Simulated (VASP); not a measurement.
# BeAu2 in VASP: work function with PBE

Aim: the work function of BeAu2 with PBE.

All numbers are computed with VASP 6.6.1; they aren't measurements. Logs are shortened: lines on timing, memory, paths and dates and some standing lists are left out, and cuts for length are marked.

## (1) The cell of the first run

The cell holds a slab with vacuum, 9 atoms: a = 2.919 Å, b = 2.919 Å, c = 27.963 Å, α = 90.00°, β = 90.00°, γ = 90.00°.

## (2) Work function, PBE (the (0 0 1) slab of BeAu2, cut from the database cell, not relaxed)

The input, INCAR:

```
ALGO = Normal
DIPOL = 0.5 0.5 0.500
EDIFF = 1E-7
ENCUT = 520
GGA = PE
IDIPOL = 3
ISIF = 2
ISMEAR = 0
LASPH = True
LCHARG = True
LDIPOL = True
LELF = True
LREAL = False
LVACPOTAV = True
LVHAR = True
LWAVE = False
NELM = 60
PREC = Accurate
SIGMA = 0.05
```

The input, KPOINTS:

```
k-points
0
Gamma
  9 9 1
```

The input, POSCAR:

```
BeAu2
1.0
    2.9187039346      0.0000000000      0.0000000000
    0.0000000000      2.9187039346      0.0000000000
    0.0000000000      0.0000000000     27.9630686327
Au Be
6 3
Direct
    0.0000000000      0.0000000000      0.2682109070
    0.0000000000      0.0000000000      0.3706166281
    0.5000000000      0.5000000000      0.4487971395
    0.5000000000      0.5000000000      0.5512028605
    0.0000000000      0.0000000000      0.6293833719
    0.0000000000      0.0000000000      0.7317890930
    0.5000000000      0.5000000000      0.3194137675
    0.0000000000      0.0000000000      0.5000000000
    0.5000000000      0.5000000000      0.6805862325
```

Potentials or basis: VASP PAW PBE potentials, release 64 (Au, Be).

Run with:

```console
$ cat potpaw_PBE.64/Au/POTCAR potpaw_PBE.64/Be/POTCAR > POTCAR
$ mpirun -np 1 vasp_std > vasp.out
```

OUTCAR:

```text
EDIFF = 1E-7
   ENCUT = 520
   GGA = PE
   ISIF = 2
   ISMEAR = 0
   LASPH = True
   LREAL = False
   NELM = 60
   PREC = Accurate

 ion  position               nearest neighbor table
   1  0.000  0.000  0.268-   7 2.51   7 2.51   7 2.51   7 2.51   2 2.86
   2  0.000  0.000  0.371-   7 2.51   7 2.51   7 2.51   7 2.51   1 2.86   3 3.01   3 3.01   3 3.01
                             3 3.01
   3  0.500  0.500  0.449-   8 2.51   8 2.51   8 2.51   8 2.51   4 2.86   2 3.01   2 3.01   2 3.01
                             2 3.01
   4  0.500  0.500  0.551-   8 2.51   8 2.51   8 2.51   8 2.51   3 2.86   5 3.01   5 3.01   5 3.01
                             5 3.01
   5  0.000  0.000  0.629-   9 2.51   9 2.51   9 2.51   9 2.51   6 2.86   4 3.01   4 3.01   4 3.01
                             4 3.01
   6  0.000  0.000  0.732-   9 2.51   9 2.51   9 2.51   9 2.51   5 2.86
   7  0.500  0.500  0.319-   1 2.51   1 2.51   1 2.51   1 2.51   2 2.51   2 2.51   2 2.51   2 2.51

   8  0.000  0.000  0.500-   3 2.51   4 2.51   3 2.51   4 2.51   3 2.51   4 2.51   3 2.51   4 2.51

   9  0.500  0.500  0.681-   6 2.51   6 2.51   6 2.51   6 2.51   5 2.51   5 2.51   5 2.51   5 2.51

  LATTYP: Found a simple tetragonal cell.
 ALAT       =     2.9187039346
 C/A-ratio  =     9.5806458138

  Lattice vectors:

 A1 = (   2.9187039346,   0.0000000000,   0.0000000000)
 A2 = (   0.0000000000,   2.9187039346,   0.0000000000)
 A3 = (   0.0000000000,   0.0000000000,  27.9630686327)

Analysis of symmetry for initial positions (statically):
=====================================================================
 Subroutine PRICEL returns:
 Original cell was already a primitive cell.

 Routine SETGRP: Setting up the symmetry group for a
 simple tetragonal supercell.

 Subroutine GETGRP returns: Found 16 space group operations
 (whereof 16 operations were pure point group operations)
 out of a pool of 16 trial point group operations.

The static configuration has the point symmetry D_4h.

Analysis of symmetry for dynamics (positions and initial velocities):
=====================================================================
 Subroutine PRICEL returns:
 Original cell was already a primitive cell.

 Routine SETGRP: Setting up the symmetry group for a
 simple tetragonal supercell.

 Subroutine GETGRP returns: Found 16 space group operations
 (whereof 16 operations were pure point group operations)
 out of a pool of 16 trial point group operations.

The dynamic configuration has the point symmetry D_4h.

 Subroutine INISYM returns: Found 16 space group operations
 (whereof 16 operations are pure point group operations),
 and found     1 'primitive' translations

----------------------------------------------------------------------------------------

                                     Primitive cell

  volume of cell :     238.2127

  direct lattice vectors                    reciprocal lattice vectors
     2.918703935  0.000000000  0.000000000     0.342617827  0.000000000  0.000000000
     0.000000000  2.918703935  0.000000000     0.000000000  0.342617827  0.000000000
     0.000000000  0.000000000 27.963068633     0.000000000  0.000000000  0.035761454

  length of vectors
     2.918703935  2.918703935 27.963068633     0.342617827  0.342617827  0.035761454

  position of ions in fractional coordinates (direct lattice)
     0.000000000  0.000000000  0.268210907
     0.000000000  0.000000000  0.370616628
     0.500000000  0.500000000  0.448797140
     0.500000000  0.500000000  0.551202860
     0.000000000  0.000000000  0.629383372
     0.000000000  0.000000000  0.731789093
     0.500000000  0.500000000  0.319413768
     0.000000000  0.000000000  0.500000000
     0.500000000  0.500000000  0.680586232

  ion indices of the primitive-cell ions
   primitive index   ion index
                 1           1
                 2           2
                 3           3
                 4           4
                 5           5
                 6           6
                 7           7
                 8           8
                 9           9

----------------------------------------------------------------------------------------

 KPOINTS: k-points

Automatic generation of k-mesh.
 Grid dimensions read from file:
 generate k-points for:    9    9    1

 Generating k-lattice:

  Cartesian coordinates                     Fractional coordinates (reciprocal lattice)
     0.038068647  0.000000000  0.000000000     0.111111111  0.000000000  0.000000000
     0.000000000  0.038068647  0.000000000     0.000000000  0.111111111  0.000000000
     0.000000000  0.000000000  0.035761454     0.000000000  0.000000000  1.000000000

  Length of vectors
     0.038068647  0.038068647  0.035761454

  Shift w.r.t. Gamma in fractional coordinates (k-lattice)
     0.000000000  0.000000000  0.000000000

 Subroutine IBZKPT returns following result:
 ===========================================

 Found     15 irreducible k-points:

 Following reciprocal coordinates:
            Coordinates               Weight
  0.000000  0.000000  0.000000      1.000000
  0.111111  0.000000  0.000000      4.000000
  0.222222  0.000000  0.000000      4.000000
  0.333333  0.000000  0.000000      4.000000
  0.444444  0.000000  0.000000      4.000000
  0.111111  0.111111  0.000000      4.000000
  0.222222  0.111111  0.000000      8.000000
  0.333333  0.111111  0.000000      8.000000
  0.444444  0.111111  0.000000      8.000000
  0.222222  0.222222  0.000000      4.000000
  0.333333  0.222222  0.000000      8.000000
  0.444444  0.222222  0.000000      8.000000
  0.333333  0.333333  0.000000      4.000000
  0.444444  0.333333  0.000000      8.000000
  0.444444  0.444444  0.000000      4.000000
   k-points           NKPTS =     15   k-points in BZ     NKDIM =     15   number of bands    NBANDS=     43
   number of dos      NEDOS =    301   number of ions     NIONS =      9
   total plane-waves  NPLWV = 120960
   dimension x,y,z NGX =    24 NGY =   24 NGZ =  210
   dimension x,y,z NGXF=    48 NGYF=   48 NGZF=  420
   ions per type =               6   3
   NGX,Y,Z   is equivalent  to a cutoff of  13.67, 13.67, 12.48 a.u.
   NGXF,Y,Z  is equivalent  to a cutoff of  27.34, 27.34, 24.97 a.u.
 SYSTEM =  unknown system
   PREC   = accura    normal or accurate (medium, high low for compatibility)
   ISTART =      0    job   : 0-new  1-cont  2-samecut
   ICHARG =      2    charge: 1-file 2-atom 10-const
   ISPIN  =      1    spin polarized calculation?
   LNONCOLLINEAR =      F non collinear calculations
   LSORBIT =      F    spin-orbit coupling
   LASPH  =      T    aspherical Exc in radial PAW
   ENCUT  =  520.0 eV  38.22 Ry    6.18 a.u.   5.43  5.43 51.99*2*pi/ulx,y,z
   NELM   =     60;   NELMIN=  2; NELMDL= -5     # of ELM steps
   EDIFF  = 0.1E-06   stopping-criterion for ELM
   LREAL  =      F    real-space projection
   EDIFFG = 0.1E-05   stopping-criterion for IOM
   NSW    =      0    number of steps for IOM
   IBRION =     -1    ionic relax: 0-MD 1-quasi-New 2-CG
   NFREE  =      0    steps in history (QN), initial steepest desc. (CG)
   ISIF   =      2    stress and relaxation
   ISYM   =      2    0-nonsym 1-usesym 2-fastsym
   POTIM  = 0.5000    time-step for ionic-motion
   TEBEG  =    0.0;   TEEND  =   0.0 temperature during run
   PSTRESS=    0.0 pullay stress
   NELECT =      72.0000    total number of electrons
   NUPDOWN=      -1.0000    fix difference up-down
   EMIN   =  10.00;   EMAX   =-10.00  energy-range for DOS
   EFERMI =   0.00;   METHOD = LEGACY
   ISMEAR =     0;   SIGMA  =   0.05  broadening in eV -4-tet -1-fermi 0-gaus
   EFERMI_NEDOS =   21; number of points for ismear=-14 and -15
   IALGO  =     38    algorithm
   IMIX   =      4    mixing-type and parameters
     AMIX     =   0.40;   BMIX     =  1.00
     AMIX_MAG =   1.60;   BMIX_MAG =  1.00
  volume/ion in A,a.u.               =      26.47       178.62
  Fermi-wavevector in a.u.,A,eV,Ry     =   1.098662  2.076170 16.423018  1.207058
  Thomas-Fermi vector in A             =   2.235043
   LORBIT       =      0    0 simple, 1 ext, 2 COOP (PROOUT), +10 PAW based schemes
   GGA     = PE    functional components
   LHFCALC =     F    Hartree Fock is set to
   AEXX    =    0.0000 exact exchange contribution
   IVDW    =     0    specifies the selected vdW correction
   LEPSILON=     F    determine dielectric tensor
   LRPA    =     F    only Hartree local field effects (RPA)
 non-spin polarized calculation
 Gauss-broadening in eV      SIGMA  =   0.05
  energy-cutoff  :      520.00
  volume of cell :      238.21
 maximum number of plane-waves:      6495
 NGX is ok and might be reduce to    24
   NGX = 11   NGY = 11   NGZ =103

 dipolmoment           0.000000      0.000000      0.000000 electrons x Angstroem

 number of electron      71.9999990 magnetization

 dipolmoment           0.000000      0.000000     -0.000000 electrons x Angstroem

 Free energy of the ion-electron system (eV)
  ---------------------------------------------------
  ext. energy  EPLUGINS =         0.00000000
  ---------------------------------------------------
  free energy    TOTEN  =       -31.12237936 eV

  energy without entropy =      -31.11295673  energy(sigma->0) =      -31.11766804

 E-fermi :   2.6751     XC(G=0):  -7.2173

 val. band max:        2.6635807465   @ k =   0.4444   0.3333   0.0000
 cond. band min:       2.6934120184   @ k =   0.4444   0.2222   0.0000
 fundamental gap:      0.0298312719
 Fermi energy:         2.6750886262

 k-point     1 :       0.0000    0.0000    0.0000
  band No.  band energies     occupation
      1      -7.6548      2.00000
      2      -7.1424      2.00000
      3      -6.4849      2.00000
      4      -5.4856      2.00000
      5      -4.9347      2.00000
      6      -4.8256      2.00000
[... 35 lines left out ...]
     42       7.9291      0.00000
     43       8.3837      0.00000
[... 603 lines left out ...]
      3      -4.4062      2.00000
      4      -4.2898      2.00000
      5      -4.2823      2.00000
      6      -4.2552      2.00000
[... 35 lines left out ...]
     42       6.4426      0.00000
     43       6.6230      0.00000

------------------------ aborting loop because EDIFF is reached ----------------------------------------

  FORCE on cell =-STRESS in cart. coord.  units (eV):
  Direction    XX          YY          ZZ          XY          YZ          ZX
  --------------------------------------------------------------------------------------
  -------------------------------------------------------------------------------------
  Total       -1.3661276     -1.3661276      2.9257455      0.0000000      0.0000000      0.0000000
  in kB       -9.1883373     -9.1883373     19.6780569      0.0000000      0.0000000      0.0000000
  external PRESSURE =       0.4337941 kB  Pullay stress =       0.0000000 kB

 VOLUME and BASIS-vectors are now :
 -----------------------------------------------------------------------------
  energy-cutoff  :      520.00
  volume of cell :      238.21
      direct lattice vectors                 reciprocal lattice vectors
     2.918703935  0.000000000  0.000000000     0.342617827  0.000000000  0.000000000
     0.000000000  2.918703935  0.000000000     0.000000000  0.342617827  0.000000000
     0.000000000  0.000000000 27.963068633     0.000000000  0.000000000  0.035761454

 POSITION                                       TOTAL-FORCE (eV/Angst)
 -----------------------------------------------------------------------------------
      0.00000      0.00000      7.50000        -0.000000      0.000000     -0.189754
      0.00000      0.00000     10.36358        -0.000000      0.000000      0.345223
      1.45935      1.45935     12.54975         0.000000      0.000000      0.035546
      1.45935      1.45935     15.41332        -0.000000     -0.000000     -0.035546
      0.00000      0.00000     17.59949        -0.000000      0.000000     -0.345223
      0.00000      0.00000     20.46307        -0.000000      0.000000      0.189754
      1.45935      1.45935      8.93179        -0.000000      0.000000     -0.311003
      0.00000      0.00000     13.98153        -0.000000      0.000000      0.000000
      1.45935      1.45935     19.03128        -0.000000      0.000000      0.311003
 -----------------------------------------------------------------------------------
    total drift:                                0.000000     -0.000000     -0.000000

  FREE ENERGIE OF THE ION-ELECTRON SYSTEM (eV)
  ---------------------------------------------------
  free  energy   TOTEN  =       -31.1223793579 eV

  energy  without entropy=      -31.1129567308  energy(sigma->0) =      -31.11766804

 vacuum level on the upper side and lower side of the slab         7.666         7.666
```

Run time: 5.4 min. Hardware: 1 thread of Intel Xeon Platinum 8488C (Sapphire Rapids), shared host; peak memory 0.39 GiB.

Results:

```
Free energy                     : -31.1224 eV
Largest force                   : 0.345 eV/Å
Band gap on the k mesh          : none (metal or under the smearing width)
Work function of the upper face : 4.99 eV
Work function of the lower face : 4.99 eV
```

Forces in eV/Å, atoms in the order of the input:
```
Au   0.000  0.000 -0.190
Au   0.000  0.000  0.345
Au   0.000  0.000  0.036
Au   0.000  0.000 -0.036
Au   0.000  0.000 -0.345
Au   0.000  0.000  0.190
Be   0.000  0.000 -0.311
Be   0.000  0.000  0.000
Be   0.000  0.000  0.311
```

Levels at points of the mesh, in eV from the Fermi level:
```tsv
k point	band 32	band 33	band 34	band 35	band 36	band 37	band 38	band 39	band 40	band 41
(0.00, 0.00, 0.00)	-3.11	-3.11	-2.93	-2.93	-2.02	-1.49	0.80	2.38	3.22	4.85
```

Spin-orbit coupling is left out, which matters for the levels of Au.
